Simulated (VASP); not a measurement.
## Lattice of Nb across functionals and dispersion corrections

Which functional gives the lattice of Nb as experiment finds it, and is a dearer one worth its cost? The levels: PBE, LDA, r2SCAN and PBE + D3(BJ). The start is a cell from a database of measured crystal structures.

Program: VASP 6.6.1. Level of theory: PBE; plane waves and PAW (Nb_sv), in the first sound run; inputs show where later runs differ. Results are calculated unless marked as measured.

Experimental background.

For Nb (commercial niobium raw powder with minor carbide and oxide phases), “Metal-Ceramic Beads Based on Niobium and Alumina Produced by Alginate Gelation” (2021, pmc:8509643) gives, by powder XRD, Rietveld refinement: lattice constant a (a of elemental niobium) 3.3058 Å [Commercial niobium powder with minor Nb2C and NbO; possible dissolved interstitial …].

Report form: the programs' logs are mostly left out.

### Step 1. The starting structure

Before any relaxation, the start is as follows. It takes space group Im-3m (No. 229, cubic). Conventional cell: a = 3.301 Å, b = 3.301 Å, c = 3.301 Å, α = 90.00°, β = 90.00°, γ = 90.00°. Nb has 8 Nb at 2.86 Å nearest.

As a file:

```
Nb
1.0
    -1.65061    1.65061    1.65061
     1.65061   -1.65061    1.65061
     1.65061    1.65061   -1.65061
Nb
1
Direct
  0.00000 0.00000 0.00000
```

### Step 2. Relaxation with PBE

Properties are meant for the cell that this level of theory prefers, so cell and atoms are relaxed first (ISIF = 3) until forces and stress are small; EDIFFG sets the threshold. PBE, the usual starting point, adds the gradient of the density.

INCAR reads:

```
SYSTEM = Nb
PREC = Accurate
ENCUT = 520
EDIFF = 1E-06
NELM = 100
ISMEAR = -1
SIGMA = 0.05
LREAL = .FALSE.
ALGO = Normal
GGA = PE
NBANDS = 12
LASPH = .TRUE.
LORBIT = 11
LWAVE = .FALSE.
LCHARG = .FALSE.
KPAR = 2
IBRION = 2
NSW = 60
ISIF = 3
EDIFFG = -0.01
```

POSCAR reads:

```
Nb
1.0
   -1.6506050000      1.6506050000      1.6506050000
    1.6506050000     -1.6506050000      1.6506050000
    1.6506050000      1.6506050000     -1.6506050000
Nb
1
Direct
    0.0000000000      0.0000000000      0.0000000000
```

KPOINTS reads:

```
Automatic mesh
0
Gamma
8 8 8
0 0 0
```

PAW data sets: Nb_sv (PBE family, release 64).

Launch:

```console
$ mpirun -np 2 vasp_std
```

The job ended after 5 s (2 MPI ranks of Intel Xeon 6975P-C (Granite Rapids), shared host; peak memory 0.25 GiB).

This run has no spin polarisation. Its electron count is odd, so without a moment it is a metal by construction. The k-mesh is coarse for a metal. The run keeps the 48 symmetry operations of its start, so it cannot find a distortion of lower symmetry.

Relaxation path:

| step | energy less that of the first step (eV) | largest force (eV/Å) | pressure (GPa) | volume (Å³) |
| --- | --- | --- | --- | --- |
| 1 | 0.0000 | 0.0000 | 1.56 | 17.99 |
| 2 | 0.0020 | 0.0000 | -2.87 | 18.45 |
| 3 | -0.0008 | 0.0000 | -0.01 | 18.15 |

| conventional cell, symmetrised | before | after | change |
| --- | --- | --- | --- |
| a (Å) | 3.301 | 3.311 | +0.3 % |
| b (Å) | 3.301 | 3.311 | +0.3 % |
| c (Å) | 3.301 | 3.311 | +0.3 % |
| volume (Å³/atom) | 17.99 | 18.15 | +0.9 % |

Final coordinates:

```cif
data_structure
_symmetry_space_group_name_H-M 'P 1'
_symmetry_Int_Tables_number 1
_cell_length_a 2.8673
_cell_length_b 2.8673
_cell_length_c 2.8673
_cell_angle_alpha 109.471
_cell_angle_beta 109.471
_cell_angle_gamma 109.471
_cell_volume 18.15
loop_
_atom_site_label
_atom_site_type_symbol
_atom_site_fract_x
_atom_site_fract_y
_atom_site_fract_z
_atom_site_occupancy
Nb1 Nb 0.00000 0.00000 0.00000 1
```

This step gave:

- electrons: 13
- bands: 12
- irreducible k-points: 29
- symmetry operations: 48
- free energy (TOTEN): -10.25 eV
- energy at zero smearing: -10.24 eV
- Fermi energy: 10.95 eV
- pressure: -0.009104 GPa
- metallic: yes
- SCF cycles over all ionic steps: 28

It ends with forces that vanish by symmetry and a pressure of -0.01 GPa. The volume lies +0.9 % from that of the database's start. The conventional cell has a = 3.311 Å.

### Step 3. Relaxation with LDA

This step: LDA; plane waves and PAW (Nb_sv) (VASP 6.6.1).

LDA, the lowest rung, knows the local density alone.

INCAR, as its differences from that of step 2:

```diff
@@ -9,3 +9,3 @@
 ALGO = Normal
-GGA = PE
+GGA = CA
 NBANDS = 12
```

POSCAR is that of step 2.

KPOINTS is that of step 2.

Launch:

```console
$ mpirun -np 2 vasp_std
```

It took 4.8 s on 2 MPI ranks; peak memory 0.25 GiB; 8.7 s of CPU time.

The PAW data sets were made with PBE, though LDA sets exist; this is a small mismatch.

Relaxation path:

| step | energy less that of the first step (eV) | largest force (eV/Å) | pressure (GPa) | volume (Å³) |
| --- | --- | --- | --- | --- |
| 1 | 0.0000 | 0.0000 | -7.90 | 17.99 |
| 2 | 0.0680 | 0.0000 | 20.70 | 15.78 |
| 3 | -0.0193 | 0.0000 | -0.26 | 17.25 |
| 4 | -0.0193 | 0.0000 | -0.01 | 17.23 |

| conventional cell, symmetrised | before | after | change |
| --- | --- | --- | --- |
| a (Å) | 3.301 | 3.254 | -1.4 % |
| b (Å) | 3.301 | 3.254 | -1.4 % |
| c (Å) | 3.301 | 3.254 | -1.4 % |
| volume (Å³/atom) | 17.99 | 17.23 | -4.2 % |

The relaxed structure:

```
Nb
1.0
    -1.62709    1.62709    1.62709
     1.62709   -1.62709    1.62709
     1.62709    1.62709   -1.62709
Nb
1
Cartesian
  0.0000 0.0000 0.0000
```

Numbers from this step:

| Item | Value |
| --- | --- |
| free energy (TOTEN) | -11.33 eV |
| energy at zero smearing | -11.32 eV |
| Fermi energy | 11.42 eV |
| pressure | -0.01287 GPa |
| SCF cycles over all ionic steps | 36 |

It ends at 17.23 Å³/atom, -4.2 % from the start, with -0.01 GPa left. The conventional cell has a = 3.254 Å.

### Step 4. Relaxation with r2SCAN

This step: r2SCAN; plane waves and PAW (Nb_sv) (VASP 6.6.1).

r2SCAN adds the kinetic-energy density, costs more than a GGA and is run with LASPH.

INCAR, as its differences from that of step 3:

```diff
@@ -9,5 +9,5 @@
 ALGO = Normal
-GGA = CA
+METAGGA = R2SCAN
+LASPH = .TRUE.
 NBANDS = 12
-LASPH = .TRUE.
 LORBIT = 11
```

POSCAR is that of step 3.

KPOINTS is that of step 3.

Launch:

```console
$ mpirun -np 2 vasp_std
```

Elapsed: 16 s, on 2 MPI ranks; peak memory 0.26 GiB.

The PAW data sets were made with PBE, which is usual practice but a small mismatch for other functionals.

Little changed from the start: no atom moved by 0.005 Å and no cell edge by 0.1 %.

It ends at 18.03 Å³/atom, +0.2 % from the start, with 0.06 GPa left. The conventional cell has a = 3.304 Å.

### Step 5. Relaxation with PBE + D3(BJ)

This step: PBE with D3(BJ); plane waves and PAW (Nb_sv) (VASP 6.6.1).

A dispersion term adds the long-range attraction that semilocal functionals lack. D3 with Becke-Johnson damping keeps a finite attraction at short range.

INCAR, as its differences from that of step 4:

```diff
@@ -9,5 +9,6 @@
 ALGO = Normal
-METAGGA = R2SCAN
+GGA = PE
+IVDW = 12
+NBANDS = 12
 LASPH = .TRUE.
-NBANDS = 12
 LORBIT = 11
```

POSCAR is that of step 4.

KPOINTS is that of step 4.

Launch:

```console
$ mpirun -np 2 vasp_std
```

Elapsed: 6.4 s, on 2 MPI ranks; peak memory 0.29 GiB.

Dispersion corrections of this kind ignore metallic screening and tend to overbind metals.

The steps of the relaxation:

| step | energy less that of the first step (eV) | largest force (eV/Å) | pressure (GPa) | volume (Å³) |
| --- | --- | --- | --- | --- |
| 1 | 0.0000 | 0.0000 | -5.31 | 17.99 |
| 2 | 0.0270 | 0.0000 | 12.18 | 16.48 |
| 3 | -0.0089 | 0.0000 | -0.14 | 17.48 |
| 4 | -0.0089 | 0.0000 | -0.01 | 17.46 |

| conventional cell, symmetrised | before | after | change |
| --- | --- | --- | --- |
| a (Å) | 3.301 | 3.269 | -1.0 % |
| b (Å) | 3.301 | 3.269 | -1.0 % |
| c (Å) | 3.301 | 3.269 | -1.0 % |
| volume (Å³/atom) | 17.99 | 17.46 | -2.9 % |

The relaxed structure:

```xyz
1
Lattice="-1.6344 1.6344 1.6344 1.6344 -1.6344 1.6344 1.6344 1.6344 -1.6344" Properties=species:S:1:pos:R:3 pbc="T T T"
Nb    0.0000    0.0000    0.0000
```

It ends at 17.46 Å³/atom, -2.9 % from the start, with -0.01 GPa left. The conventional cell has a = 3.269 Å. Against plain PBE, the dispersion term moves a by -1.3 %.

### Step 6. The cells as a table

This step: relaxed cells at several levels; plane waves and PAW (VASP 6.6.1).

Derived from the runs above.

Lengths are those of the conventional cell; cost is the wall time of each run, as given at its step, times its ranks, without the set-up around it. Results by level, by row:

| level | volume (Å³/atom) | change from the start (%) | a (Å) | cost (core minutes) |
| --- | --- | --- | --- | --- |
| PBE | 18.15 | 0.9 | 3.311 | 0.167 |
| LDA | 17.23 | -4.2 | 3.254 | 0.16 |
| r2SCAN | 18.03 | 0.2 | 3.304 | 0.533 |
| PBE + D3(BJ) | 17.46 | -2.9 | 3.269 | 0.213 |

### Step 7. Outcome

| Property | Result |
| --- | --- |
| volume, PBE | 18.15 Å³/atom |
| volume, LDA | 17.23 Å³/atom |
| volume, r2SCAN | 18.03 Å³/atom |
| volume, PBE + D3(BJ) | 17.46 Å³/atom |

**Reading.** For Nb the levels give volumes between 17.23 Å³/atom (LDA) and 18.15 Å³/atom (PBE), a spread of 5.3 %, while the cost of the finished runs spans a factor of 3.3. Within 1 % of experiment on every length: PBE and r2SCAN. The nearest, r2SCAN, took 3.2 times the core time of PBE and lowers the largest miss from 0.15 to 0.06 %. Thermal and zero-point expansion, often some tenths of a per cent in length, bear on this order: with the measured lengths lowered by an assumed 0.4 % the nearest is still r2SCAN. The costs hold the number of ionic steps as well as the price of the functional. Adding D3(BJ) to PBE changes the volume by -3.8 % (a by -1.3 %). Pairwise corrections of the D and TS kind ignore the screening in a metal, so they may overbind here. Within 0.02 Å all end in space group Im-3m; the runs can't lower the symmetry of the start. The k-sampling is coarse for a metal, so the Fermi level, pressures and the shape of the cell carry errors. Each is a single relaxation on the plane waves of the start cell, so larger changes of volume carry a basis-set error that was not tested here.

Computed beside measured:

| quantity | measured | PBE | LDA | r2SCAN | PBE + D3(BJ) |
| --- | --- | --- | --- | --- | --- |
| lattice constant a (Å) | 3.3058 | 3.311 (+0.2 %) | 3.254 (-1.6 %) | 3.304 (-0.1 %) | 3.269 (-1.1 %) |

Measured values from pmc:8509643 (2021).

Verdict: For the lattice constant a, of the levels listed nearest comes r2SCAN (-0.1 %, good agreement) and farthest LDA (-1.6 %, a clear miss). The grades are ours: good and fair within 0.7 and 1.5 % for the lattice constant a. For lattice constants the calculation has a static lattice, without zero-point motion or thermal expansion.

[Lines on the potential files, build, host, timing and source positions are cut from VASP's logs without a mark.]

[Logs are printed without paths, hosts, clocks, repeated set-up lines and the standing remarks that a program may print on its own settings, such as how far it seeks lower states.]

[Hosts, paths, dates, database ids (printed as entryN), source tags and the programs' standing remarks are cut or masked in the printed files.]

[A measured line is paired with the nearest computed mode of its activity, which favours agreement.]

[In band tables of VASP the shares of atoms and orbitals are scaled to a sum of 1 inside the atoms' spheres.]
